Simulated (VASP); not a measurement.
# Nb3Sb: structure and properties in VASP, part 6 of 6

Wanted: the relaxed cell of Nb3Sb and its properties. The start is a cell from a database of measured crystal structures.

VASP 6.6.1, plane waves and PAW; the level of theory is named at each step.

Still holding for the runs below: The k-mesh is coarse for a metal. Spin-orbit coupling is off here; with elements this heavy it splits and shifts levels by tenths of an eV or more.

So far. Step 8 (Bands along the symmetry lines (PBEsol + D3(BJ) + SOC)): At these settings, which differ from those of the relaxation, the cell is under a tension of 0.5 GPa. Step 9 (Field gradients at the nuclei (PBEsol + D3(BJ))): The largest gradient, 41.74 V/Å², sits on Nb1 and like sites; times the quadrupole moment of a nucleus that has one, it gives the coupling that NMR and NQR see. The relaxed cell has a = 5.171 Å (conventional setting).

**10. Band structure (PBEsol + D3(BJ)), changed input**

Level of this step: PBEsol with D3(BJ); plane waves and PAW (Nb_sv, Sb) (VASP).

The mesh alone shows little of the dispersion and can miss band extrema, so KPOINTS_OPT adds a path through the symmetry points after the self-consistent cycle. Some settings are moved from the usual, to see what they do.

File INCAR:

```
SYSTEM = Nb3Sb
PREC = Accurate
ENCUT = 350
EDIFF = 1E-06
NELM = 100
ISMEAR = 1
SIGMA = 0.2
LREAL = .FALSE.
ALGO = Normal
GGA = PS
IVDW = 12
NBANDS = 66
LASPH = .TRUE.
LORBIT = 11
LWAVE = .FALSE.
LCHARG = .FALSE.
KPAR = 4
```

File POSCAR:

```
Nb3Sb
1.0
    5.1714333228      0.0000000000      0.0000000000
    0.0000000000      5.1714333228      0.0000000000
    0.0000000000      0.0000000000      5.1714333228
Nb Sb
6 2
Direct
    0.2500000000      0.0000000000      0.5000000000
    0.5000000000      0.7500000000      0.0000000000
    0.7500000000      0.0000000000      0.5000000000
    0.5000000000      0.2500000000      0.0000000000
    0.0000000000      0.5000000000      0.7500000000
    0.0000000000      0.5000000000      0.2500000000
    0.0000000000      0.0000000000      0.0000000000
    0.5000000000      0.5000000000      0.5000000000
```

File KPOINTS:

```
Automatic mesh
0
Gamma
5 5 5
0 0 0
```

File KPOINTS_OPT:

```
Line mode
12
Line-mode
Reciprocal
  0.00000000   0.00000000   0.00000000 GAMMA
  0.00000000   0.50000000   0.00000000 X

  0.00000000   0.50000000   0.00000000 X
  0.50000000   0.50000000   0.00000000 M

  0.50000000   0.50000000   0.00000000 M
  0.00000000   0.00000000   0.00000000 GAMMA

  0.00000000   0.00000000   0.00000000 GAMMA
  0.50000000   0.50000000   0.50000000 R

  0.50000000   0.50000000   0.50000000 R
  0.00000000   0.50000000   0.00000000 X

  0.50000000   0.50000000   0.00000000 M
  0.50000000   0.50000000   0.50000000 R
```

The projector-augmented-wave data sets are Nb_sv and Sb (PBE family, release 64).

Run with:

```
$ mpirun -np 4 vasp_std
```

Output:

```text
[... set-up lines as in an earlier step ...]
 entering main loop
       N       E                     dE             d eps       ncg     rms          rms(c)
DAV:   1     0.840640797147E+03    0.84064E+03   -0.36725E+04  1376   0.102E+03
DAV:   2    -0.585173647497E+01   -0.84649E+03   -0.81667E+03  1670   0.443E+02
DAV:   3    -0.744308112556E+02   -0.68579E+02   -0.66606E+02  2112   0.900E+01
DAV:   4    -0.797850625782E+02   -0.53543E+01   -0.52956E+01  2248   0.239E+01
DAV:   5    -0.801008725136E+02   -0.31581E+00   -0.31555E+00  2048   0.547E+00    0.212E+01
DAV:   6    -0.777112595605E+02    0.23896E+01   -0.43197E+00  1856   0.104E+01    0.807E+00
DAV:   7    -0.773448135111E+02    0.36645E+00   -0.15803E+00  2150   0.525E+00    0.245E+00
DAV:   8    -0.773308016335E+02    0.14012E-01   -0.11662E-01  1792   0.143E+00    0.708E-01
DAV:   9    -0.773304784997E+02    0.32313E-03   -0.12961E-02  2028   0.540E-01    0.314E-01
DAV:  10    -0.773305196583E+02   -0.41159E-04   -0.19467E-03  1864   0.238E-01    0.588E-02
DAV:  11    -0.773305342689E+02   -0.14611E-04   -0.11764E-04  2216   0.586E-02    0.272E-02
DAV:  12    -0.773305279855E+02    0.62834E-05   -0.41917E-06  1496   0.933E-03    0.481E-03
DAV:  13    -0.773305276986E+02    0.28692E-06   -0.42147E-07   944   0.402E-03
   1 F= -.83631522E+02 E0= -.83634790E+02  d E =0.980437E-02
 Start KPOINTS_OPT (optional k-point list driver)
k-point batch [1-10\72]
       N       E                     dE             ncg
DAV:   1     0.158158875307E+04   -0.36014E+04     1368
DAV:   2    -0.699726942201E+04   -0.85789E+04     1640
DAV:   3    -0.770534513837E+04   -0.70808E+03     2208
DAV:   4    -0.774976962857E+04   -0.44424E+02     2168
DAV:   5    -0.775306850845E+04   -0.32989E+01     2126
DAV:   6    -0.775317256720E+04   -0.10406E+00     2128
DAV:   7    -0.775318011577E+04   -0.75486E-02     2112
DAV:   8    -0.775318062440E+04   -0.50863E-03     1920
DAV:   9    -0.775318065386E+04   -0.29458E-04     1536
DAV:  10    -0.775318065636E+04   -0.25029E-05     1464
DAV:  11    -0.775318065653E+04   -0.17195E-06      960
[...]
k-point batch [71-72\72]
       N       E                     dE             ncg
DAV:   1     0.163974893472E+05   -0.40334E+04      272
DAV:   2     0.147096665583E+05   -0.16878E+04      316
DAV:   3     0.145742288608E+05   -0.13544E+03      384
DAV:   4     0.145571048010E+05   -0.17124E+02      464
DAV:   5     0.145566812137E+05   -0.42359E+00      376
DAV:   6     0.145566658624E+05   -0.15351E-01      408
DAV:   7     0.145566654954E+05   -0.36706E-03      424
DAV:   8     0.145566654756E+05   -0.19739E-04      376
DAV:   9     0.145566654744E+05   -0.12136E-05      296
DAV:  10     0.145566654744E+05   -0.72598E-07      192
```

Wall time 33 s (4 MPI ranks of Intel Xeon 6975P-C (Granite Rapids), shared host); peak memory 0.94 GiB.

Parts of OUTCAR (step 10):

```text
   ENCUT  =  350.0 eV  25.72 Ry    5.07 a.u.   7.89  7.89  7.89*2*pi/ulx,y,z

   NELECT =      88.0000    total number of electrons

 E-fermi :  12.5774

 k-point     1 :       0.0000    0.0000    0.0000
  band No.  band energies     occupation
    ...
     40      11.6461      2.00000
     41      11.6461      2.00000
     42      11.6461      2.00000
     43      12.3334      2.07091
     44      12.3334      2.07091
     45      13.8361     -0.00000
     46      14.9549     -0.00000
     47      14.9549     -0.00000
     48      14.9549     -0.00000
     49      16.0255     -0.00000
    ...

 Edisp (eV)   -6.30099

  Total      -0.00918    -0.00918    -0.00918     0.00000     0.00000    -0.00000
  in kB      -0.10640    -0.10640    -0.10640     0.00000     0.00000    -0.00000
  external pressure =       -0.11 kB  Pullay stress =        0.00 kB

 POSITION                                       TOTAL-FORCE (eV/Angst)
 -----------------------------------------------------------------------------------
      1.29286      0.00000      2.58572         0.000000      0.000000      0.000000
      2.58572      3.87857      0.00000         0.000000     -0.000000      0.000000
      3.87857      0.00000      2.58572        -0.000000      0.000000     -0.000000
      2.58572      1.29286      0.00000        -0.000000      0.000000      0.000000
      0.00000      2.58572      3.87857         0.000000     -0.000000      0.000000
      0.00000      2.58572      1.29286        -0.000000      0.000000     -0.000000
      0.00000      0.00000      0.00000         0.000000     -0.000000     -0.000000
      2.58572      2.58572      2.58572         0.000000     -0.000000     -0.000000
 -----------------------------------------------------------------------------------
    total drift:                                0.000000     -0.000000      0.000000

  FREE ENERGIE OF THE ION-ELECTRON SYSTEM (eV)
  ---------------------------------------------------
  free  energy   TOTEN  =       -83.6315223512 eV

  energy  without entropy=      -83.6413267237  energy(sigma->0) =      -83.63479048

[... 6 parts as in an earlier step ...]

[... 10 further parts left out ...]
```

The cutoff falls from 400 to 350 eV, which shrinks the basis; the stress suffers most (Pulay stress), and PAW energies need not rise evenly as the basis shrinks.

This step gave:

* SCF cycles: 13
* bands: 66
* free energy (TOTEN): -83.6315 eV
* energy at zero smearing: -83.6348 eV
* pressure: -0.01064 GPa

The electronic bands at the labelled points (eV, zero at the Fermi level; # counts the bands kept):

```csv
point,#15,#16,#17,#18,#19,#20,#21,#22
Γ,-0.93,-0.93,-0.24,-0.24,1.26,2.38,2.38,2.38
0.45 of the way,-0.96,-0.96,-0.20,-0.20,1.53,2.11,2.15,2.15
X,-1.23,-1.23,-0.60,-0.60,1.46,1.46,2.09,2.09
0.55 of the way,-0.68,-0.62,-0.46,-0.45,0.95,1.12,1.32,1.38
M,-0.25,-0.08,-0.08,0.24,0.45,0.45,0.45,0.50
0.55 of the way,-0.85,-0.84,-0.38,-0.14,1.10,1.72,1.97,2.39
Γ,-0.93,-0.93,-0.24,-0.24,1.26,2.38,2.38,2.38
0.55 of the way,-1.16,-0.56,-0.51,-0.51,0.59,0.59,1.64,1.64
R,-0.36,-0.36,-0.10,-0.10,-0.10,-0.10,-0.10,-0.10
0.45 of the way,-0.63,-0.63,-0.34,-0.34,0.34,0.34,0.91,0.91
X,-1.23,-1.23,-0.60,-0.60,1.46,1.46,2.09,2.09
jump to M,-0.25,-0.08,-0.08,0.24,0.45,0.45,0.45,0.50
0.45 of the way,-0.33,-0.21,-0.18,-0.18,0.00,0.36,0.36,0.60
R,-0.36,-0.36,-0.10,-0.10,-0.10,-0.10,-0.10,-0.10
```

Of the projections kept (Nb, Sb), the largest for each band there; the rest of the weight can lie on other orbitals:

```csv
point,#15,#16,#17,#18,#19,#20,#21,#22
Γ,Nb 0.97,Nb 0.97,Nb 0.99,Nb 0.99,Nb 0.52,Nb 1.00,Nb 1.00,Nb 1.00
X,Nb 0.98,Nb 0.98,Nb 0.96,Nb 0.96,Nb 0.97,Nb 0.97,Nb 0.98,Nb 0.98
M,Nb 0.94,Nb 1.00,Nb 1.00,Nb 0.96,Nb 0.88,Nb 0.97,Nb 0.97,Nb 0.97
Γ,Nb 0.97,Nb 0.97,Nb 0.99,Nb 0.99,Nb 0.52,Nb 1.00,Nb 1.00,Nb 1.00
R,Nb 0.96,Nb 0.96,Nb 0.95,Nb 0.95,Nb 0.95,Nb 0.95,Nb 0.95,Nb 0.95
X,Nb 0.98,Nb 0.98,Nb 0.96,Nb 0.96,Nb 0.97,Nb 0.97,Nb 0.98,Nb 0.98
```

Against the sound run “Bands along the symmetry lines (PBEsol + D3(BJ))”, the energy at zero smearing moves by +3.9 meV an atom, the pressure by -0.02 GPa and the Fermi level by +0.00 eV.

**11. Summary of results**

| Quantity | Value |
| --- | --- |
| relaxed volume | 17.29 Å³/atom |
| relaxed conventional cell a, b, c | 5.171, 5.171, 5.171 Å |
| space group after relaxing, within 0.02 Å | Pm-3n (No. 223) |
| band gap | none, a metal |
| DOS at the Fermi level | 2.07 states/eV/cell |
| band gap (PBEsol + D3(BJ) + SOC) | none, a metal |
| largest field gradient Vzz | 41.74 V/Å² on Nb1 |

In words: With PBEsol + D3(BJ), Nb3Sb relaxes to 17.29 Å³/atom in space group Pm-3n (held by the symmetry of the run) and comes out as a metal. Against the listed cell the volume lies -5.2 %. Bands along the symmetry lines (PBEsol + D3(BJ)): Of the bands kept, 5 cross the Fermi level on this path. Bands along the symmetry lines (PBEsol + D3(BJ) + SOC): Of the bands kept, 10 cross the Fermi level on this path (spinor bands, one electron each). Band structure (PBEsol + D3(BJ)), changed input: Of the bands kept, 5 cross the Fermi level on this path. The k-sampling is coarse for a metal, so the Fermi level, pressures and the shape of the cell carry errors. No search among competing phases was made, and a listed structure need not be the one stable at ambient conditions. All values are for a static lattice at zero temperature.

[Lines on the potential files, build, host, timing and source positions are cut from VASP's logs without a mark.]

[Logs are printed without paths, hosts, clocks, repeated set-up lines and the standing remarks that a program may print on its own settings, such as how far it seeks lower states.]

[Hosts, paths, dates, database ids (printed as entryN), source tags and the programs' standing remarks are cut or masked in the printed files.]

[A measured line is paired with the nearest computed mode of its activity, which favours agreement.]

[In band tables of VASP the shares of atoms and orbitals are scaled to a sum of 1 inside the atoms' spheres.]
